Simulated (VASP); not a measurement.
# Cd (P6_3/mmc) in VASP: single point with LDA

Aim: the single point of Cd with LDA.

All numbers are computed with VASP 6.6.1; they aren't measurements. Logs are shortened: lines on timing, memory, paths and dates and some standing lists are left out, and cuts for length are marked.

## 1. The cell of the first run

The structure is hexagonal, space group P6_3/mmc (No. 194). The conventional cell has a = 2.921 Å, b = 2.921 Å, c = 5.842 Å, α = 90.00°, β = 90.00°, γ = 120.00°. Cd (site symmetry -6m2) has 12 Cd at 2.92 to 3.37 Å within 3.8 Å.

## 2. Single point, LDA, non-collinear spin, zero start, spin-orbit coupling

File INCAR:

```
  ALGO = Normal
  EDIFF = 1E-7
  ENCUT = 520
  GGA_COMPAT = F
  ISIF = 2
  ISMEAR = -1
  LASPH = T
  LCHARG = T
  LORBIT = 11
  LORBMOM = T
  LREAL = F
  LSORBIT = T
  LVHAR = T
  LWAVE = F
  MAGMOM = 0 0 0 0 0 0
  NBANDS = 36
  NELM = 150
  PREC = Accurate
  SIGMA = 0.05
```

File KPOINTS:

```
k-points
0
Gamma
  8 8 4
```

File POSCAR:

```
Cd
1.0
    2.9210223600      0.0000000000      0.0000000000
   -1.4605111800      2.5296795700      0.0000000000
    0.0000000000      0.0000000000      5.8423560000
Cd
2
Direct
    0.3333333333      0.6666666667      0.2500000000
    0.6666666667      0.3333333333      0.7500000000
```

Potentials or basis: VASP PAW LDA potentials, release 64 (Cd).

Command:

```sh
> cat potpaw_LDA.64/Cd/POTCAR > POTCAR
> mpirun -np 1 vasp_ncl > vasp.out
```

OUTCAR:

```text
EDIFF = 1E-7
   ENCUT = 520
   ISIF = 2
   ISMEAR = -1
   LASPH = T
   LORBIT = 11
   LREAL = F
   LSORBIT = T
   NELM = 150
   PREC = Accurate

 ion  position               nearest neighbor table
   1  0.333  0.667  0.250-   2 3.37   2 3.37   2 3.37   2 3.37   2 3.37   2 3.37
   2  0.667  0.333  0.750-   1 3.37   1 3.37   1 3.37   1 3.37   1 3.37   1 3.37

  LATTYP: Found a hexagonal cell.
 ALAT       =     2.9210223600
 C/A-ratio  =     2.0001065654

  Lattice vectors:

 A1 = (   2.9210223600,   0.0000000000,   0.0000000000)
 A2 = (  -1.4605111800,   2.5296795700,   0.0000000000)
 A3 = (   0.0000000000,   0.0000000000,   5.8423560000)

Analysis of symmetry for initial positions (statically):
=====================================================================
 Subroutine PRICEL returns:
 Original cell was already a primitive cell.

 Routine SETGRP: Setting up the symmetry group for a
 hexagonal supercell.

 Subroutine GETGRP returns: Found 24 space group operations
 (whereof 12 operations were pure point group operations)
 out of a pool of 24 trial point group operations.

The static configuration has the point symmetry D_3d.
 The point group associated with its full space group is D_6h.

Analysis of symmetry for dynamics (positions and initial velocities):
=====================================================================
 Subroutine PRICEL returns:
 Original cell was already a primitive cell.

 Routine SETGRP: Setting up the symmetry group for a
 hexagonal supercell.

 Subroutine GETGRP returns: Found 24 space group operations
 (whereof 12 operations were pure point group operations)
 out of a pool of 24 trial point group operations.

The dynamic configuration has the point symmetry D_3d.
 The point group associated with its full space group is D_6h.

Analysis of structural, dynamic, and magnetic symmetry:
=====================================================================
 Subroutine PRICEL returns:
 Original cell was already a primitive cell.

 Routine SETGRP: Setting up the symmetry group for a
 hexagonal supercell.

 Subroutine GETGRP returns: Found 24 space group operations
 (whereof 12 operations were pure point group operations)
 out of a pool of 24 trial point group operations.

The overall configuration has the point symmetry D_3d.
 The point group associated with its full space group is D_6h.

 Subroutine INISYM returns: Found 24 space group operations
 (whereof 12 operations are pure point group operations),
 and found     1 'primitive' translations

[... 1113 lines left out ...]
 -----------------------------------------------------------------------------------
    total drift:                               -0.000000      0.000000     -0.000000

  FREE ENERGIE OF THE ION-ELECTRON SYSTEM (eV)
  ---------------------------------------------------
  free  energy   TOTEN  =        -3.0226830199 eV

  energy  without entropy=       -3.0175827278  energy(sigma->0) =       -3.02013287

 orbital moment (x)

 # of ion     p       d       tot
 ----------------------------------------
  1        -0.000  -0.000  -0.000
  2         0.000  -0.000  -0.000
 ----------------------------------------
           -0.000  -0.000  -0.000

 orbital moment (y)

 # of ion     p       d       tot
 ----------------------------------------
  1        -0.000  -0.000  -0.000
  2        -0.000  -0.000  -0.000
 ----------------------------------------
           -0.000  -0.000  -0.000

 orbital moment (z)

 # of ion     p       d       tot
 ----------------------------------------
  1         0.000   0.000   0.000
  2         0.000   0.000   0.000
 ----------------------------------------
            0.000   0.000   0.000

 Spin-Orbit-Coupling matrix elements

 Ion:    1  E_soc:     -0.0631339
 l=   1
     0.0000000    -0.0028397    -0.0032696
    -0.0028397     0.0000000    -0.0028397
    -0.0032696    -0.0028397     0.0000000
 l=   2
     0.0000000    -0.0015275     0.0000000    -0.0015275    -0.0061359
    -0.0015275     0.0000000    -0.0044408    -0.0014903    -0.0015275
     0.0000000    -0.0044408     0.0000000    -0.0044408     0.0000000
    -0.0015275    -0.0014903    -0.0044408     0.0000000    -0.0015275
    -0.0061359    -0.0015275     0.0000000    -0.0015275     0.0000000
 l=   3
     0.0000000     0.0000000     0.0000000     0.0000000     0.0000000     0.0000000     0.0000000
     0.0000000     0.0000000     0.0000000     0.0000000     0.0000000     0.0000000     0.0000000
     0.0000000     0.0000000     0.0000000     0.0000000     0.0000000     0.0000000     0.0000000
     0.0000000     0.0000000     0.0000000     0.0000000     0.0000000     0.0000000     0.0000000
     0.0000000     0.0000000     0.0000000     0.0000000     0.0000000     0.0000000     0.0000000
     0.0000000     0.0000000     0.0000000     0.0000000     0.0000000     0.0000000     0.0000000
     0.0000000     0.0000000     0.0000000     0.0000000     0.0000000     0.0000000     0.0000000

 Ion:    2  E_soc:     -0.0631339
 l=   1
     0.0000000    -0.0028397    -0.0032696
    -0.0028397     0.0000000    -0.0028397
    -0.0032696    -0.0028397     0.0000000
 l=   2
     0.0000000    -0.0015275     0.0000000    -0.0015275    -0.0061359
    -0.0015275     0.0000000    -0.0044408    -0.0014903    -0.0015275
     0.0000000    -0.0044408     0.0000000    -0.0044408     0.0000000
    -0.0015275    -0.0014903    -0.0044408     0.0000000    -0.0015275
    -0.0061359    -0.0015275     0.0000000    -0.0015275     0.0000000
 l=   3
     0.0000000     0.0000000     0.0000000     0.0000000     0.0000000     0.0000000     0.0000000
     0.0000000     0.0000000     0.0000000     0.0000000     0.0000000     0.0000000     0.0000000
     0.0000000     0.0000000     0.0000000     0.0000000     0.0000000     0.0000000     0.0000000
     0.0000000     0.0000000     0.0000000     0.0000000     0.0000000     0.0000000     0.0000000
     0.0000000     0.0000000     0.0000000     0.0000000     0.0000000     0.0000000     0.0000000
     0.0000000     0.0000000     0.0000000     0.0000000     0.0000000     0.0000000     0.0000000
     0.0000000     0.0000000     0.0000000     0.0000000     0.0000000     0.0000000     0.0000000

 total charge

# of ion       s       p       d       tot
------------------------------------------
    1        0.545   0.320   9.474  10.338
    2        0.545   0.320   9.474  10.338
--------------------------------------------------
tot          1.090   0.639  18.948  20.677

 magnetization (x)

# of ion       s       p       d       tot
------------------------------------------
    1       -0.000   0.000   0.000   0.000
    2        0.000  -0.000   0.000  -0.000
--------------------------------------------------
tot         -0.000   0.000   0.000  -0.000

 magnetization (y)

# of ion       s       p       d       tot
------------------------------------------
    1       -0.000   0.000   0.000   0.000
    2       -0.000   0.000   0.000   0.000
--------------------------------------------------
tot         -0.000   0.000   0.000   0.000

 magnetization (z)

# of ion       s       p       d       tot
------------------------------------------
    1        0.000   0.000   0.000   0.000
    2        0.000   0.000   0.000   0.000
--------------------------------------------------
tot          0.000   0.000   0.000   0.000
```

OSZICAR:

```text
N       E                     dE             d eps       ncg     rms          rms(c)
DAV:   1     0.208893755011E+03    0.20889E+03   -0.12446E+04  2160   0.135E+03
DAV:   2     0.315110446090E+01   -0.20574E+03   -0.19229E+03  2236   0.380E+02
DAV:   3    -0.315986473025E+01   -0.63110E+01   -0.62729E+01  2500   0.771E+01
DAV:   4    -0.318212145369E+01   -0.22257E-01   -0.22239E-01  2416   0.441E+00
DAV:   5    -0.318219119778E+01   -0.69744E-04   -0.69744E-04  2332   0.214E-01    0.499E+00
DAV:   6    -0.304077866028E+01    0.14141E+00   -0.31150E-01  2408   0.712E+00    0.389E+00
DAV:   7    -0.302506317249E+01    0.15715E-01   -0.30409E-02  2360   0.158E+00    0.178E+00
DAV:   8    -0.302266344766E+01    0.23997E-02   -0.37763E-03  2308   0.831E-01    0.294E-01
DAV:   9    -0.302267306699E+01   -0.96193E-05   -0.27325E-05  2376   0.620E-02    0.576E-02
DAV:  10    -0.302268159549E+01   -0.85285E-05   -0.66985E-06  2488   0.270E-02    0.179E-02
DAV:  11    -0.302268302718E+01   -0.14317E-05   -0.39664E-06  2304   0.274E-02    0.205E-03
DAV:  12    -0.302268301992E+01    0.72596E-08   -0.56214E-09  1344   0.833E-04
   1 F= -.30226830E+01 E0= -.30201329E+01  d E =-.510029E-02  mag=     0.0000    -0.0000    -0.0000
```

Run time: 33 s. Hardware: 1 thread of Intel Xeon 6975P-C (Granite Rapids), shared host; peak memory 0.25 GiB.

Results:

- Free energy: -3.0227 eV
- Pressure: -2.4 GPa
- Net moment: 0.00 μB per cell
- Valence electrons inside the program's atomic spheres: Cd 10.34

Stress tensor (GPa, compression positive):
```
-1.91  0.00  0.00
 0.00 -1.91  0.00
 0.00  0.00 -3.47
```

Moments on the atoms (μB; x, y, z):
```
Cd  0.00 0.00 0.00
Cd  0.00 0.00 0.00
```
